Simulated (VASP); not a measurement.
# CuSe2O5: structure and properties in VASP, part 2 of 2

Aim: relax CuSe2O5 with PBEsol, compute its properties on that cell and hold them against experiment. The start is a cell from a database of measured crystal structures.

VASP 6.6.1; PBEsol, no spin polarisation; plane waves and PAW (Cu, Se, O).

Still holding for the runs below: This run has no spin polarisation, although Cu can carry a moment.

So far. Step 4 (Band structure (PBEsol)): There is no gap at this level. Step 5 (Density of states (PBEsol)): The finer mesh and the other smearing move the Fermi level by +0.01 eV from the 5×5×3 run, a small shift, which tests the Fermi level alone. Of the states within 0.3 eV of the Fermi level, the largest shares in the PAW spheres are Cu d 51 %, O p 27 % and Se p 6 %. The rest lies in smaller channels or between the spheres.

## (6) Volume scan with PBEsol, volume scale 0.94

An equation of state needs energies on both sides of the minimum, all on one mesh and cutoff.

File INCAR:

```
SYSTEM = CuSe2O5
PREC = Accurate
ENCUT = 520
EDIFF = 1E-06
NELM = 100
ISMEAR = 0
SIGMA = 0.05
LREAL = .FALSE.
ALGO = Normal
GGA = PS
NBANDS = 69
LASPH = .TRUE.
LORBIT = 11
LWAVE = .FALSE.
LCHARG = .FALSE.
KPAR = 8
ISIF = 2
```

File POSCAR:

```
CuSe2O5
1.0
    5.8931697867     -2.5156530151      0.0352903546
    5.8931697867      2.5156530151      0.0352903546
   -2.8001143756      0.0000000000      7.0158340827
Cu Se O
2 4 10
Direct
    0.5000000000      0.5000000000      0.5000000000
    0.5000000000      0.5000000000      0.0000000000
    0.0692998416      0.2172484542      0.8297379074
    0.7827515458      0.9307001584      0.6702620926
    0.9307001584      0.7827515458      0.1702620926
    0.2172484542      0.0692998416      0.3297379074
    0.1023452737      0.8976547263      0.7500000000
    0.8976547263      0.1023452737      0.2500000000
    0.8526095681      0.4013378200      0.6480874305
    0.5986621800      0.1473904319      0.8519125695
    0.1473904319      0.5986621800      0.3519125695
    0.4013378200      0.8526095681      0.1480874305
    0.8558951894      0.3979373681      0.9973505258
    0.6020626319      0.1441048106      0.5026494742
    0.1441048106      0.6020626319      0.0026494742
    0.3979373681      0.8558951894      0.4973505258
```

File KPOINTS:

```
Automatic mesh
0
Gamma
5 5 3
0 0 0
```

The projector-augmented-wave data sets are Cu, Se and O (PBE family, release 64).

Command:

```sh
mpirun -np 8 vasp_std
```

The job ended after 64 s (8 MPI ranks of AMD EPYC 7R43, shared host; peak memory 4 GiB).

The gap is read on the k-mesh alone, so it is an upper bound where the band edges lie off the mesh. The gap is under twice the smearing width, so the edge states are partly filled and the run can't tell a small gap from a semimetal. The scan keeps the cell's shape and the fractional positions fixed.

This step gave:

```
SCF cycles                     : 16
bands                          : 69
irreducible k-points           : 24
free energy (TOTEN)            : -87.1955 eV
energy at zero smearing        : -87.1950 eV
Fermi energy                   : 3.769 eV
pressure                       : 9.425 GPa
metallic                       : no
valence top at k               : -0.4, -0.4, 0.3333
conduction bottom at k         : -0.2, -0.2, 0.3333
least direct gap at k          : -0.2, -0.2, 0.3333
gap on the k-mesh              : 0.0968 eV
least direct gap on the k-mesh : 0.1496 eV
```

Force by atom:

```csv
atom,x (eV/Å),y (eV/Å),z (eV/Å),size
Cu1,0.00,0.00,0.00,0.00
Cu2,0.00,0.00,0.00,0.00
Se3,1.01,-1.31,0.43,1.71
Se4,-1.01,-1.31,-0.43,1.71
Se5,-1.01,1.31,-0.43,1.71
Se6,1.01,1.31,0.43,1.71
O7,0.00,-0.57,0.00,0.57
O8,0.00,0.57,0.00,0.57
O9,0.40,0.48,-0.68,0.93
O10,-0.40,0.48,0.68,0.93
O11,-0.40,-0.48,0.68,0.93
O12,0.40,-0.48,-0.68,0.93
O13,-0.20,0.41,0.73,0.86
O14,0.20,0.41,-0.73,0.86
O15,0.20,-0.41,-0.73,0.86
O16,-0.20,-0.41,0.73,0.86
```

The pressure here is 9.42 GPa.

## (7) Volume scan with PBEsol, volume scale 0.96

INCAR is that of step 6.

Edit POSCAR of step 6 so:

```diff
@@ -2,5 +2,5 @@
 1.0
-    5.8931697867     -2.5156530151      0.0352903546
-    5.8931697867      2.5156530151      0.0352903546
-   -2.8001143756      0.0000000000      7.0158340827
+    5.9346723498     -2.5333694651      0.0355388864
+    5.9346723498      2.5333694651      0.0355388864
+   -2.8198341406      0.0000000000      7.0652429928
 Cu Se O
```

KPOINTS is that of step 6.

Command:

```sh
mpirun -np 8 vasp_std
```

The job ended after 71 s (8 MPI ranks; peak memory 4.1 GiB).

Numbers from this step:

```yaml
scf_cycles: 17
free_energy_toten: -87.4137 eV
energy_at_zero_smearing: -87.4132 eV
fermi_energy: 3.504 eV
pressure: 5.947 GPa
gap_on_the_k_mesh: 0.09350 eV
least_direct_gap_on_the_k_mesh: 0.1455 eV
```

Force by atom:

```csv
atom,x (eV/Å),y (eV/Å),z (eV/Å),size
Cu1,0.00,0.00,0.00,0.00
Cu2,0.00,0.00,0.00,0.00
Se3,0.65,-0.84,0.27,1.10
Se4,-0.65,-0.84,-0.27,1.10
Se5,-0.65,0.84,-0.27,1.10
Se6,0.65,0.84,0.27,1.10
O7,0.00,-0.36,0.00,0.36
O8,0.00,0.36,0.00,0.36
O9,0.26,0.30,-0.44,0.59
O10,-0.26,0.30,0.44,0.59
O11,-0.26,-0.30,0.44,0.59
O12,0.26,-0.30,-0.44,0.59
O13,-0.13,0.26,0.47,0.55
O14,0.13,0.26,-0.47,0.55
O15,0.13,-0.26,-0.47,0.55
O16,-0.13,-0.26,0.47,0.55
```

The pressure falls from 9.42 to 5.95 GPa.

The run ends at a pressure of 5.95 GPa, with forces up to 1.1 eV/Å.

## (8) Volume scan with PBEsol, volume scale 0.98

INCAR is that of step 7.

Edit POSCAR of step 7 so:

```diff
@@ -2,5 +2,5 @@
 1.0
-    5.9346723498     -2.5333694651      0.0355388864
-    5.9346723498      2.5333694651      0.0355388864
-   -2.8198341406      0.0000000000      7.0652429928
+    5.9756024180     -2.5508415308      0.0357839899
+    5.9756024180      2.5508415308      0.0357839899
+   -2.8392818872      0.0000000000      7.1139703464
 Cu Se O
```

KPOINTS is that of step 7.

Command:

```sh
mpirun -np 8 vasp_std
```

The job ended after 75 s (8 MPI ranks; peak memory 4.1 GiB; 9.9 min of CPU time).

The pressure falls from 5.95 to 2.84 GPa.

The run ends at a pressure of 2.84 GPa, with forces up to 0.53 eV/Å.

## (9) Volume scan with PBEsol, volume scale 1

INCAR is that of step 8.

Edit POSCAR of step 8 so:

```diff
@@ -2,5 +2,5 @@
 1.0
-    5.9756024180     -2.5508415308      0.0357839899
-    5.9756024180      2.5508415308      0.0357839899
-   -2.8392818872      0.0000000000      7.1139703464
+    6.0159793348     -2.5680774694      0.0360257810
+    6.0159793348      2.5680774694      0.0360257810
+   -2.8584668062      0.0000000000      7.1620391717
 Cu Se O
```

KPOINTS is that of step 8.

Command:

```sh
mpirun -np 8 vasp_std
```

Elapsed: 1.7 min, on 8 MPI ranks; peak memory 4.4 GiB.

The pressure falls from 2.84 to 0.07 GPa.

The run ends at a pressure of 0.07 GPa, with forces up to 0.0088 eV/Å.

## (10) Volume scan with PBEsol, volume scale 1.02

INCAR is that of step 9.

Edit POSCAR of step 9 so:

```diff
@@ -2,5 +2,5 @@
 1.0
-    6.0159793348     -2.5680774694      0.0360257810
-    6.0159793348      2.5680774694      0.0360257810
-   -2.8584668062      0.0000000000      7.1620391717
+    6.0558214187     -2.5850851006      0.0362643693
+    6.0558214187      2.5850851006      0.0362643693
+   -2.8773976016      0.0000000000      7.2094712770
 Cu Se O
```

KPOINTS is that of step 9.

Command:

```sh
mpirun -np 8 vasp_std
```

The job ended after 1.7 min (8 MPI ranks; peak memory 4.5 GiB).

The pressure falls from 0.07 to -2.42 GPa, so it vanishes between these two volumes.

## (11) Volume scan with PBEsol, volume scale 1.04

INCAR is that of step 10.

Edit POSCAR of step 10 so:

```diff
@@ -2,5 +2,5 @@
 1.0
-    6.0558214187     -2.5850851006      0.0362643693
-    6.0558214187      2.5850851006      0.0362643693
-   -2.8773976016      0.0000000000      7.2094712770
+    6.0951460362     -2.6018718379      0.0364998588
+    6.0951460362      2.6018718379      0.0364998588
+   -2.8960825252      0.0000000000      7.2562873373
 Cu Se O
```

KPOINTS is that of step 10.

Command:

```sh
mpirun -np 8 vasp_std
```

Elapsed: 1.9 min, on 8 MPI ranks; peak memory 4.5 GiB; 15 min of CPU time.

The pressure falls from -2.42 to -4.65 GPa.

The run ends at a pressure of -4.65 GPa, with forces up to 0.94 eV/Å.

## (12) Volume scan with PBEsol, volume scale 1.06

A prediction first. A parabola through the 6 pressures of evenly scaled cells so far, P = 0.06 -132.0 t +312 t² GPa with t = ln(V/V₁) and V₁ the volume at scale 1, gives -6.57 GPa at t = +0.0583.

INCAR is that of step 11.

Edit POSCAR of step 11 so:

```diff
@@ -2,5 +2,5 @@
 1.0
-    6.0951460362     -2.6018718379      0.0364998588
-    6.0951460362      2.6018718379      0.0364998588
-   -2.8960825252      0.0000000000      7.2562873373
+    6.1339696692     -2.6184447168      0.0367323482
+    6.1339696692      2.6184447168      0.0367323482
+   -2.9145294081      0.0000000000      7.3025069742
 Cu Se O
```

KPOINTS is that of step 11.

Command:

```sh
mpirun -np 8 vasp_std
```

Wall time 1.9 min (8 MPI ranks); peak memory 4.6 GiB; 15 min of CPU time.

The pressure falls from -4.65 to -6.64 GPa. The parabola predicted -6.57 GPa, +0.07 GPa off.

## (13) The series together

Times are for 8 MPI ranks of AMD EPYC 7R43, shared host. The runs compared:

| no. | volume scale | energy above the lowest point (meV/atom) | pressure (GPa) | time | memory (GiB) |
| --- | --- | --- | --- | --- | --- |
| 1 | 0.94 | 24.45 | 9.425 | 64 s | 4.0 |
| 2 | 0.96 | 10.81 | 5.947 | 71 s | 4.1 |
| 3 | 0.98 | 2.85 | 2.841 | 75 s | 4.1 |
| 4 | 1 | 0 | 0.06560 | 1.7 min | 4.4 |
| 5 | 1.02 | 1.71 | -2.422 | 1.7 min | 4.5 |
| 6 | 1.04 | 7.5 | -4.650 | 1.9 min | 4.5 |
| 7 | 1.06 | 16.96 | -6.644 | 1.9 min | 4.6 |

## (14) Fit for PBEsol

This step: Birch-Murnaghan fit, PBEsol; plane waves and PAW (VASP 6.6.1).

This step runs nothing: it gathers the runs above.

Numbers from this step:

```
pressure derivative of the bulk modulus : 4.505
r.m.s. error of the fit                 : 2.90e-6 eV/atom
minimum inside the sampled range        : yes
bulk modulus                            : 130.4 GPa
equilibrium volume of the fit           : 13.89 Å³/atom
```

Energy above the fitted minimum against volume:

```csv
volume (Å³/atom),energy above the fitted minimum (eV/atom)
13.032,0.0245
13.310,0.0108
13.587,0.00288
13.864,2.7e-5
14.142,0.00174
14.419,0.00752
14.696,0.0170
```

The fitted volume lies +0.22 % from the relaxed one. At a finite cutoff and mesh the minimum of the energy and the zero of the stress don't quite coincide, and the relaxation stops at a threshold. The atoms bear forces along the scan, since they were held; freeing them would lower the modulus.

## (15) Summary of results

```
relaxed volume                            : 13.86 Å³/atom
relaxed conventional cell a, b, c         : 12.032, 5.136, 7.711 Å; angles 90.0, 111.4, 90.0°
space group after relaxing, within 0.02 Å : C2/c (No. 15)
band gap                                  : none, a metal
DOS at the Fermi level                    : 0.886 states/eV/cell
bulk modulus from the fit                 : 130 GPa
volume from the fit                       : 13.9 Å³/atom
```

With PBEsol, CuSe2O5 relaxes to 13.86 Å³/atom in space group C2/c (held by the symmetry of the run), comes out as a metal and has a bulk modulus of 130 GPa at fixed shape and positions, an upper bound. Against the listed cell the volume lies -0.8 % (a -2.9 %, b +5.5 %, c -3.5 %). Band structure (PBEsol): Of the bands kept, 2 cross the Fermi level on this path. Semilocal functionals usually underestimate gaps. Spin-orbit coupling is left out; it would split some degenerate bands. A metal found without U or exact exchange in such a compound may be an artefact of the functional and of the small cell. Magnetism was not tested. No search among competing phases was made, and a listed structure need not be the one stable at ambient conditions. All values are for a static lattice at zero temperature.

Calculation against experiment:

| quantity | measured | PBEsol |
| --- | --- | --- |
| lattice constant a (Å) | 12.272 | 12.032 (-2.0 %) |
| lattice constant b (Å) | 4.856 | 5.136 (+5.8 %) |
| lattice constant c (Å) | 7.975 | 7.711 (-3.3 %) |

Measured values from arxiv:0907.4874 (2009).

How well it matches: The lattice constant a is off by -2.0 %. The lattice constant b is off by +5.8 %. The lattice constant c is off by -3.3 %. The magnetic state of these runs (no moments) need not be that of the sample, so the match is not graded. Zero-point motion and thermal expansion are not in the computed lattice constants.

[Lines on the potential files, build, host, timing and source positions are cut from VASP's logs without a mark.]

[Logs are printed without paths, hosts, clocks, repeated set-up lines and the standing remarks that a program may print on its own settings, such as how far it seeks lower states.]

[Hosts, paths, dates, database ids (printed as entryN), source tags and the programs' standing remarks are cut or masked in the printed files.]

[A measured line is paired with the nearest computed mode of its activity, which favours agreement.]

[In band tables of VASP the shares of atoms and orbitals are scaled to a sum of 1 inside the atoms' spheres.]
